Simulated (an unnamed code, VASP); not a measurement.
# NbC (Niobocarbide) in two plane-wave programs, part 2 of 2

One calculation is typed for both programs; each brings its own data sets. How far apart do they land? The cell is taken from a series of runs on this material, whose earlier steps may have relaxed, scaled, displaced or heated it; both programs get it as it stands.

VASP 6.6.1 and the unnamed code.

So far: The starting structure; VASP: zone-centre phonons, LDA.

### Step 3. The unnamed code: zone-centre phonons, LDA

Level of this step: the unnamed code beside VASP: Kohn-Sham DFT, plane waves, LDA (unnamed code).

The unnamed code runs on its PAW soft_1 files.

The same cell, functional (in two slightly different forms), mesh and smearing now go to the unnamed code, which takes its cutoff from its data sets.

File input.yaml:

```yaml
crystal:
  lattice:
    - [0.0, 2.1910855847, 2.1910855847]
    - [2.1910855847, 0.0, 2.1910855847]
    - [2.1910855847, 2.1910855847, 0.0]
  atoms:
    - { symbol: Nb, position: [0.0, 0.0, 0.0] }
    - { symbol: C, position: [0.5, 0.5, 0.5] }
kpoints:
  mp_grid: { grid: [16, 16, 16] }
hamiltonian:
  xc: lda
  pseudopotentials: { kind: paw, paw: { folder: soft_1 }, xc_functional: pbe }
scf:
  occupations: { method: methfessel_paxton, width: 0.2 }
  lower_state_search: "off"
output:
  eigenvalues: true
phonons:
  method: dfpt
  qmesh: [4, 4, 4]
  temperatures: { t_max: 1000, t_step: 50 }
  qpath:
    path:
      - [[0.0, 0.0, 0.0], [0.5, 0.0, 0.5], [0.625, 0.25, 0.625]]
      - [[0.375, 0.375, 0.75], [0.0, 0.0, 0.0], [0.5, 0.5, 0.5], [0.5, 0.25, 0.75], [0.5, 0.0, 0.5]]
    npoints: 10
```

Launch:

```sh
dft run input.yaml --threads 8 --pin off --max-ram 16384MiB --backend cpu --events-out ev --progress --plain --runs-dir out
```

Numbers of over 12 decimals in the logs are rounded to 6 here.

What it wrote:

```text
Engine: dft, aarch64-unknown-linux-gnu
Pseudopotentials: kind: paw
Pseudopotential: Nb, paw, valence charge 13, recommended cutoff 420 eV (normal), soft_1/Nb.paw
Pseudopotential: C, paw, valence charge 4, recommended cutoff 420 eV (normal), soft_1/C.paw
Functional definition: SPW92
  exchange = slater_x
  correlation = pw_c
Crystal: 2 atoms, lattice volume = 21.038 Å³
Basis set: ecut = 420 eV, 411 PW (Γ), exchange–correlation on 48×48×48 points (8 copies of the dense FFT grid, shifted against one another)
Bands: 13, of which v1, the nominal top of the filled ones, is band 9 counted from 1 (8 counted from 0)
Symmetry: 48 space group operations
k-points: 145 of 4096
Non-local potential: Nb, projectors of the file, l = 0: 3, l = 1: 2, l = 2: 2, l = 3: 1
Non-local potential: C, projectors of the file, l = 0: 2, l = 1: 2, l = 2: 1
PAW form: soft (Blöchl's): semilocal exchange-correlation on the pseudo side does not see the compensation charge
PAW frozen core: Nb, regenerated for the run's functional, and the local potential with it (the file was generated under x = pbe(κ = 0.804, μ = 0.219515), c = pbe(β = 0.066725))
PAW frozen core: C, regenerated for the run's functional, and the local potential with it (the file was generated under x = pbe(κ = 0.804, μ = 0.219515), c = pbe(β = 0.066725))
PAW one-centre angular grid: Nb, 590 points (default); XC on 64 Gauss nodes
PAW one-centre angular grid: C, 110 points (default); XC on 64 Gauss nodes
Initial density: superposition of atomic densities (chi_scale 0.1, normalization cell, long waves kept (reshape's long-wave potential 0.00 eV rms))
Initial wavefunctions: pseudopotential atomic-orbital guess
Functional: x = slater, c = lda
SCF iter   1: F=—  HF=-4689.119232 eV  |F-HF|=—  |Δ(HF+E_count)|=         —  Δρ=1.72e-1  dr2=8.68e0  ethr=3.10e-3  ⟨swp⟩=5.0  Hψ=20123  notcnv=0  defer=2
automatic band count: the SCF goes on with 17 bands, as 13 were too few: they end inside the smearing window of the response
preconditioner: auto → none  [metal: Δε(μ)=0.013 eV  Ē_g=24.839 eV  σ=0.200 eV  W_gap=0.05  n_scr=8 (ndim 8)  ℏωp=31.4 eV  f_vac=0.000  D(μ)=0.68/eV (n_scr^D=0)  sad-step TF]
SCF iter   2: F=—  HF=-4688.077416 eV  |F-HF|=—  |Δ(HF+E_count)|=    1.04e0  S|Δr|=    0.00e0  Δρ=1.27e-1  dr2=4.77e0  ethr=3.10e-3  ⟨swp⟩=2.0  Hψ=4365  notcnv=0  defer=433
SCF iter   3: F=—  HF=-4686.925517 eV  |F-HF|=—  |Δ(HF+E_count)|=    1.15e0  S|Δr|=    0.00e0  Δρ=3.43e-2  dr2=3.40e-1  ethr=3.10e-3  ⟨swp⟩=3.1  Hψ=3905  notcnv=0  defer=433
SCF iter   4: F=—  HF=-4686.845255 eV  |F-HF|=—  |Δ(HF+E_count)|=   8.03e-2  S|Δr|=    0.00e0  Δρ=1.42e-3  dr2=2.07e-4  ethr=2.00e-3  ⟨swp⟩=2.0  Hψ=4016  notcnv=0  defer=451
SCF iter   5: F=—  HF=-4686.845378 eV  |F-HF|=—  |Δ(HF+E_count)|=   1.24e-4  S|Δr|=    0.00e0  Δρ=2.63e-4  dr2=1.54e-5  ethr=1.21e-6  ⟨swp⟩=2.2  Hψ=2866  notcnv=0  defer=449
SCF iter   6: F=—  HF=-4686.845374 eV  |F-HF|=—  |Δ(HF+E_count)|=   3.87e-6  S|Δr|=    0.00e0  Δρ=4.27e-5  dr2=2.05e-7  ethr=9.06e-8  ⟨swp⟩=2.5  Hψ=3245  notcnv=0  defer=449
SCF iter   7: F=—  HF=-4686.845375 eV  |F-HF|=—  |Δ(HF+E_count)|=   8.21e-7  S|Δr|=    0.00e0  Δρ=9.60e-6  dr2=2.07e-8  ethr=1.21e-9  ⟨swp⟩=2.0  Hψ=3068  notcnv=0  defer=449
SCF iter   8: F=—  HF=-4686.845375 eV  |F-HF|=—  |Δ(HF+E_count)|=   3.42e-9  S|Δr|=    0.00e0  Δρ=8.17e-7  dr2=1.43e-10  ethr=1.22e-10  ⟨swp⟩=2.0  Hψ=2444  notcnv=0  defer=449
SCF iter   9: F=-4686.845375 eV  HF=-4686.845375 eV  |F-HF|=1.82e-12  |Δ(HF+E_count)|=  3.46e-11  S|Δr|=    0.00e0  Δρ=8.51e-8  dr2=1.19e-12  ethr=1.00e-12  ⟨swp⟩=10.4  Hψ=12252  notcnv=0
SCF 1 converged in 9 iterations: F = -4686.845375 eV  dr2 = 1.19e-12
  greatest PAW one-centre occupation: 0.997 electrons in one spin orbital (limit 2), on the Nb atom at site 0 (counted from 0), in its partial waves of l = 0
phonons: the bands overlap, so this run is a metal and interpolates without the dipole-dipole term. If the crystal is really an insulator or semiconductor, its LO-TO splitting is missing
NSCF: frozen V_eff on 145 k-points
NSCF: frozen V_eff on 349 k-points
DFPT response loops at q = (0, 0, 0) (fractional): preconditioner auto → Kerker (q_TF=auto, 2.633 Å⁻¹) (partly filled bands, converged f_vac=0.000); β = 1.00, the filter's whole step (`scf.mixing.beta` (0.50) is not read by the response loops under this deck's `scf.mixing.preconditioner`; to damp them name `kerker` or `kerker_dos`, under which they read `scf.mixing.beta`, and type it under 1.00, their step now; both keys bind the ground state too); Broyden in place of MSR1
NSCF: frozen V_eff on 4352 k-points
DFPT response loops at q = (0, 0, 0.25) (fractional): mixed as the last ones told, above
NSCF: frozen V_eff on 2196 k-points
DFPT response loops at q = (0, 0, -0.5) (fractional): mixed as the last ones told, above
NSCF: frozen V_eff on 2320 k-points
DFPT response loops at q = (0, 0.25, 0.25) (fractional): mixed as the last ones told, above
NSCF: frozen V_eff on 8192 k-points
DFPT response loops at q = (0, 0.25, -0.5) (fractional): mixed as the last ones told, above
NSCF: frozen V_eff on 4352 k-points
DFPT response loops at q = (0, 0.25, -0.25) (fractional): mixed as the last ones told, above
NSCF: frozen V_eff on 1242 k-points
DFPT response loops at q = (0, -0.5, -0.5) (fractional): mixed as the last ones told, above
NSCF: frozen V_eff on 2320 k-points
DFPT response loops at q = (0.25, -0.5, -0.25) (fractional): mixed as the last ones told, above
SCF converged after 9 iterations
Stability not checked: this state was not tested for a lower state beside it, because cold or Methfessel-Paxton smearing, or corrected tetrahedra, fill the levels in a way that the test cannot read (fill_not_monotonic; see scf.lower_state_search)
Free energy (F): -4686.845375 eV
Harris-Foulkes:  -4686.845375 eV  (|F-HF|=1.82e-12)
Internal energy: -4686.845155 eV  (E = F + TS)
E sigma→0 (E₀):  -4686.845320 eV
Entropy (-TS):   -0.000220 eV (-0.110 meV/atom)
Fermi energy:    19.779827 eV
--- Per-component energies (eV) ---
  E_band       = -15.600663
  E_kinetic    = 465.749857
  E_local      = -617.183107  (includes V_loc(G=0)·N_el)
  E_nonlocal   = 121.209855
  E_hartree    = 202.596308
  E_xc         = -214.501416
  E_vxc        = -262.141252  (∫ρ·V_xc dr)
  E_paw        = -3065.427173  (= ΣΔE_a)
  E_vpaw       = -128.428649  (= ΣTr[D̂ρ^β])
  E_aug_tail   = 0.000045  (compensation charges beyond the density's cutoff)
  E_ewald      = -1579.778050
  E_core_change = 0.488526  (= ΣΔE_core)
  E_smearing   = -0.000220  (= −TS)
  E_closure    = -0.000000  (closes the sum)
  Σ components = -4686.845375   (vs F -4686.845375, Δ=0.00e0)
--- Band table (eV; the first three rows and the last of 145) ---
  k-point 0: bands = [... 5 lower, 18.3581, 18.3581, 18.3581, 19.5357, 19.5357, 19.5357, 20.2028, 20.2028, ... 4 higher]
  k-point 1: bands = [... 5 lower, 17.8809, 18.1925, 18.1925, 18.9293, 18.9293, 19.8234, 21.1866, 21.1866, ... 4 higher]
  k-point 2: bands = [... 5 lower, 16.9721, 17.3749, 17.3749, 19.0021, 19.0021, 20.2351, 22.5558, 22.5558, ... 4 higher]
  k-point 144: bands = [... 5 lower, 14.9197, 15.2908, 15.2908, 21.4408, 21.4408, 23.3631, 25.4569, 25.8687, ... 4 higher]
--- Phonons (Γ-DFPT): 2 representative perturbations + reference (Σ response iterations 6) ---
  ASR residual: 7.908e-5 → 0.000e0 eV/Å²; symmetrization residual: 8.048e-7 eV/Å²
  ASR residual per site (eV/Å²): 7.91e-5 2.42e-5
  Γ frequencies (cm⁻¹): 0.00 0.00 0.00 587.17 587.17 587.17
--- Phonons (arbitrary-q DFPT): 8 irreducible q on the 4×4×4 mesh ---
  q = [0.0000, 0.0000, 0.0000] (star 1, of the zone-centre solve; hermiticity 1.19e-7, symmetrization 7.64e-14): -0.00 -0.00 0.00 587.17 587.17 587.17
  q = [0.0000, 0.0000, 0.2500] (star 8, 2 solved perturbations on 2176 of 4096 k-point pairs; hermiticity 7.84e-8, symmetrization 1.84e-14): 156.67 156.67 236.93 610.20 610.20 660.22
  q = [0.0000, 0.0000, -0.5000] (star 4, 2 solved perturbations on 1098 of 4096 k-point pairs; hermiticity 1.81e-14, symmetrization 5.81e-14): 133.20 133.20 175.79 633.88 633.88 691.67
  q = [0.0000, 0.2500, 0.2500] (star 6, 4 solved perturbations in 3616 linear systems a pass and spin channel, the states on 1160 of 4096 k-point pairs; hermiticity 1.37e-7, symmetrization 4.53e-14): 161.90 161.90 225.27 586.96 586.96 666.45
  q = [0.0000, 0.2500, -0.5000] (star 24, 4 solved perturbations in 12544 linear systems a pass and spin channel, the states on 4096 of 4096 k-point pairs; hermiticity 1.28e-7, symmetrization 3.58e-14): 200.02 216.62 248.71 611.75 626.99 640.36
  q = [0.0000, 0.2500, -0.2500] (star 12, 4 solved perturbations in 6672 linear systems a pass and spin channel, the states on 2176 of 4096 k-point pairs; hermiticity 1.56e-7, symmetrization 3.92e-14): 163.89 202.62 208.32 583.71 633.73 671.29
  q = [0.0000, -0.5000, -0.5000] (star 3, 4 solved perturbations in 1940 linear systems a pass and spin channel, the states on 621 of 4096 k-point pairs; hermiticity 1.71e-7, symmetrization 7.77e-14): 218.71 218.71 260.70 600.38 600.38 633.38
  q = [0.2500, -0.5000, -0.2500] (star 6, 4 solved perturbations in 3498 linear systems a pass and spin channel, the states on 1160 of 4096 k-point pairs; hermiticity 1.49e-7, symmetrization 3.83e-14): 208.05 241.01 241.01 592.80 592.80 639.69
  sum rule: each row above includes the acoustic sum rule's correction from the zone centre's row sums; it moved no ω² by more than (0.74 cm⁻¹)²
  mesh force constants: q→R imaginary residual 3.36e-18; ASR residual 7.908e-5 → 0.000e0 eV/Å²; symmetrization residual 7.105e-15 eV/Å²
  interpolated dispersion: 62 rows × 6 modes
  density of states and harmonic sums: on the 24×24×24 q-mesh, interpolated from the force constants of a 4×4×4 supercell (no non-analytic term)
  largest difference from the sums on the solved wave vectors: F 8.18e-3 eV, S 1.22e-5 and C_V 4.02e-6 eV/K
  zero-point energy: 0.153746 eV/cell   skipped modes (ω ≤ 0): 3   left out of the sums: 3.62e-5 of the cell's modes: C_V's classical limit lies that fraction below 3 k_B per atom; for a crystal, a wire or a layer, F and S can be off by more, and a phonons.interpolated_qmesh denser along its periods is the remedy for the sampling
```

Elapsed: 2.2 min, on 8 threads of Arm Neoverse V1, shared host; peak memory 3.1 GiB.

### Step 4. Comparison

Known differences besides the potentials themselves: the two LDA forms differ slightly; VASP's run holds the zone centre alone; the cutoff is 420 eV in the unnamed code and 600 eV in VASP; VASP's log shows a relativistic correction to its local exchange, the unnamed code's none. Total energies have different zeros and are not compared.

Compared:

```tsv
quantity	unnamed code	VASP	difference
optical mode 1 to 3 (cm⁻¹)	587.2	588.2	-0.17 %
```

Modes are paired by rising frequency, not by their patterns, so a pair may set unlike modes beside each other; they are those without the splitting of longitudinal modes.

### Step 5. Outcome

* r.m.s. difference of the optical zone-centre modes, each program's sorted by frequency (zone-centre phonons, LDA): 1.0 cm⁻¹

The r.m.s. difference of the optical zone-centre modes, each program's sorted by frequency is 1.0 cm⁻¹ (zone-centre phonons, LDA). Such differences can come from data sets, numerical settings and the points named under the comparisons, not from the functional's error against experiment.

[Lines on the potential files, build, host, timing and source positions are cut from VASP's logs without a mark.]

[Logs are printed without paths, hosts, clocks, repeated set-up lines and the standing remarks that a program may print on its own settings, such as how far it seeks lower states.]

[Hosts, paths, dates, database ids (printed as entryN), source tags and the programs' standing remarks are cut or masked in the printed files.]

[VASP runs that did not converge can be left out without a line of their own.]
